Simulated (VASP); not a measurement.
# YS (Fm-3m) in VASP: further runs, part 3 of 3

VASP 6.6.1. Earlier steps stand in the parts before.

## (6) Single point, PBEsol (21.57 Å³/atom)

This run uses another cell than the first one, of 21.57 Å³/atom.

INCAR reads:

```
  PREC = Accurate
  ENCUT = 500
  EDIFF = 1E-6
  ISMEAR = 0
  SIGMA = 0.1
  LREAL = False
  LASPH = True
  NELM = 120
  ALGO = Normal
  ISIF = 2
  LWAVE = False
  LCHARG = False
  GGA = PS
  NBANDS = 16
  GGA_COMPAT = False
```

KPOINTS reads:

```
regular mesh
0
Gamma
  14 14 14
```

POSCAR reads:

```
YS
1.0
    0.0000000000      2.7837258269      2.7837258269
    2.7837258269      0.0000000000      2.7837258269
    2.7837258269      2.7837258269      0.0000000000
Y S
1 1
Direct
    0.5000000000      0.5000000000      0.5000000000
    0.0000000000      0.0000000000      0.0000000000
```

Potentials or basis: VASP PAW PBE potentials, release 64 (Y_sv, S).

The run is started by

```bash
$ cat potpaw_PBE.64/Y_sv/POTCAR potpaw_PBE.64/S/POTCAR > POTCAR
$ mpirun -np 1 vasp_std > vasp.out
```

OUTCAR:

```text
PREC = Accurate
   ENCUT = 500
   EDIFF = 1E-6
   ISMEAR = 0
   LREAL = False
   LASPH = True
   NELM = 120
   ISIF = 2
   GGA = PS

 ion  position               nearest neighbor table
   1  0.500  0.500  0.500-   2 2.78   2 2.78   2 2.78   2 2.78   2 2.78   2 2.78
   2  0.000  0.000  0.000-   1 2.78   1 2.78   1 2.78   1 2.78   1 2.78   1 2.78

  LATTYP: Found a face centered cubic cell.
 ALAT       =     5.5674516538

  Lattice vectors:

 A1 = (   0.0000000000,   2.7837258269,   2.7837258269)
 A2 = (   2.7837258269,   0.0000000000,   2.7837258269)
 A3 = (   2.7837258269,   2.7837258269,   0.0000000000)

Analysis of symmetry for initial positions (statically):
=====================================================================
 Subroutine PRICEL returns:
 Original cell was already a primitive cell.

 Routine SETGRP: Setting up the symmetry group for a
 face centered cubic supercell.

 Subroutine GETGRP returns: Found 48 space group operations
 (whereof 48 operations were pure point group operations)
 out of a pool of 48 trial point group operations.

The static configuration has the point symmetry O_h .

Analysis of symmetry for dynamics (positions and initial velocities):
=====================================================================
 Subroutine PRICEL returns:
 Original cell was already a primitive cell.

 Routine SETGRP: Setting up the symmetry group for a
 face centered cubic supercell.

 Subroutine GETGRP returns: Found 48 space group operations
 (whereof 48 operations were pure point group operations)
 out of a pool of 48 trial point group operations.

The dynamic configuration has the point symmetry O_h .

 Subroutine INISYM returns: Found 48 space group operations
 (whereof 48 operations are pure point group operations),
 and found     1 'primitive' translations

----------------------------------------------------------------------------------------

                                     Primitive cell

  volume of cell :      43.1429
[... 110 lines left out ...]
  volume/ion in A,a.u.               =      21.57       145.57
  Fermi-wavevector in a.u.,A,eV,Ry     =   1.200203  2.268055 19.599016  1.440487
  Thomas-Fermi vector in A             =   2.336045
   LORBIT       =      0    0 simple, 1 ext, 2 COOP (PROOUT), +10 PAW based schemes
   GGA     = PS    functional components
   LHFCALC =     F    Hartree Fock is set to
   AEXX    =    0.0000 exact exchange contribution
   IVDW    =     0    specifies the selected vdW correction
   LEPSILON=     F    determine dielectric tensor
   LRPA    =     F    only Hartree local field effects (RPA)
 non-spin polarized calculation
 Gauss-broadening in eV      SIGMA  =   0.10
  energy-cutoff  :      500.00
  volume of cell :       43.14
 maximum number of plane-waves:      1113
 NGX is ok and might be reduce to    30
   NGX = 15   NGY = 15   NGZ = 15

 number of electron      16.9999999 magnetization

 Free energy of the ion-electron system (eV)
  ---------------------------------------------------
  ext. energy  EPLUGINS =         0.00000000
  ---------------------------------------------------
  free energy    TOTEN  =       -15.43195095 eV

  energy without entropy =      -15.42581695  energy(sigma->0) =      -15.42888395

 E-fermi :   6.4203     XC(G=0): -10.4873

 val. band max:        6.4166265794   @ k =   0.1429   0.0000   0.0000
 cond. band min:       6.4313157431   @ k =   0.3571   0.1429   0.0714
 fundamental gap:      0.0146891637
 Fermi energy:         6.4202639140

 k-point     1 :       0.0000    0.0000    0.0000
  band No.  band energies     occupation
      1     -36.9935      2.00000
      2     -16.9475      2.00000
      3     -16.9475      2.00000
      4     -16.9475      2.00000
      5      -8.5416      2.00000
      6       3.0091      2.00000
[... 433 lines left out ...]
      3     -16.9858      2.00000
      4     -16.9798      2.00000
      5      -7.9719      2.00000
      6       0.7057      2.00000
[... 8 lines left out ...]
     15      14.3644      0.00000
     16      15.2457      0.00000

 [... further k-points ...]

------------------------ aborting loop because EDIFF is reached ----------------------------------------

  FORCE on cell =-STRESS in cart. coord.  units (eV):
  Direction    XX          YY          ZZ          XY          YZ          ZX
  --------------------------------------------------------------------------------------
  -------------------------------------------------------------------------------------
  Total       -1.4600141     -1.4600141     -1.4600141      0.0000000      0.0000000      0.0000000
  in kB      -54.2198422    -54.2198422    -54.2198422      0.0000000      0.0000000      0.0000000
  external PRESSURE =     -54.2198422 kB  Pullay stress =       0.0000000 kB

 VOLUME and BASIS-vectors are now :
 -----------------------------------------------------------------------------
  energy-cutoff  :      500.00
  volume of cell :       43.14
      direct lattice vectors                 reciprocal lattice vectors
     0.000000000  2.783725827  2.783725827    -0.179615390  0.179615390  0.179615390
     2.783725827  0.000000000  2.783725827     0.179615390 -0.179615390  0.179615390
     2.783725827  2.783725827  0.000000000     0.179615390  0.179615390 -0.179615390

 POSITION                                       TOTAL-FORCE (eV/Angst)
 -----------------------------------------------------------------------------------
      2.78373      2.78373      2.78373        -0.000000      0.000000     -0.000000
      0.00000      0.00000      0.00000         0.000000     -0.000000      0.000000
 -----------------------------------------------------------------------------------
    total drift:                                0.000000     -0.000000      0.000000

  FREE ENERGIE OF THE ION-ELECTRON SYSTEM (eV)
  ---------------------------------------------------
  free  energy   TOTEN  =       -15.4319509512 eV

  energy  without entropy=      -15.4258169547  energy(sigma->0) =      -15.42888395
```

Wall time 62 s (1 thread of Intel Xeon 8481C, shared host); peak memory 0.23 GiB.

Results:

| Item | Value |
| --- | --- |
| Free energy | -15.4320 eV |
| Pressure | -5.4 GPa |
| Band gap on the k mesh | zero (an odd number of electrons rules out a gap without spin polarisation) |

Levels at points of the mesh, in eV from the Fermi level:
```tsv
k point	band 7	band 8	band 9	band 10	band 11	band 12
(0.00, 0.00, 0.00)	-3.41	-3.41	-0.17	-0.17	-0.17	0.63
(0.50, 0.00, 0.00)	-5.15	-5.15	1.90	2.52	2.63	2.63
(0.50, 0.50, 0.00)	-4.11	-4.11	-2.24	1.82	2.89	3.61
```

Caveat: the cell stands under tension; the PAW data sets were made with another functional, which shifts forces and pressure a little; an odd number of electrons without spin polarisation forces a metal; a magnetic or distorted state may lie lower.

## (7) The runs side by side

```csv
cell,gap on the mesh (eV),pressure (GPa)
"a = 3.742 Å, angles 60.0°, 2 atoms",none,11.8
"a = 3.700 Å, angles 60.0°, 2 atoms",none,17.3
"a = 3.822 Å, angles 60.0°, 2 atoms",none,3.3
"a = 3.782 Å, angles 60.0°, 2 atoms",none,7.2
"a = 3.937 Å, angles 60.0°, 2 atoms",none,-5.4
```

Alike in all rows: task single point; level PBEsol; potentials or basis VASP PAW PBE potentials, release 64 (Y_sv, S); no spin polarisation; k mesh 14 × 14 × 14; cutoff (eV) 500; smearing gaussian 0.1 eV.

Caveats: the PAW data sets were made with another functional, which shifts forces and pressure a little; an odd number of electrons without spin polarisation forces a metal; a magnetic or distorted state may lie lower; the cell stands under pressure (at least some runs); the cell stands under tension (at least some runs).

Absolute energies hang on the potentials; compare differences alone.
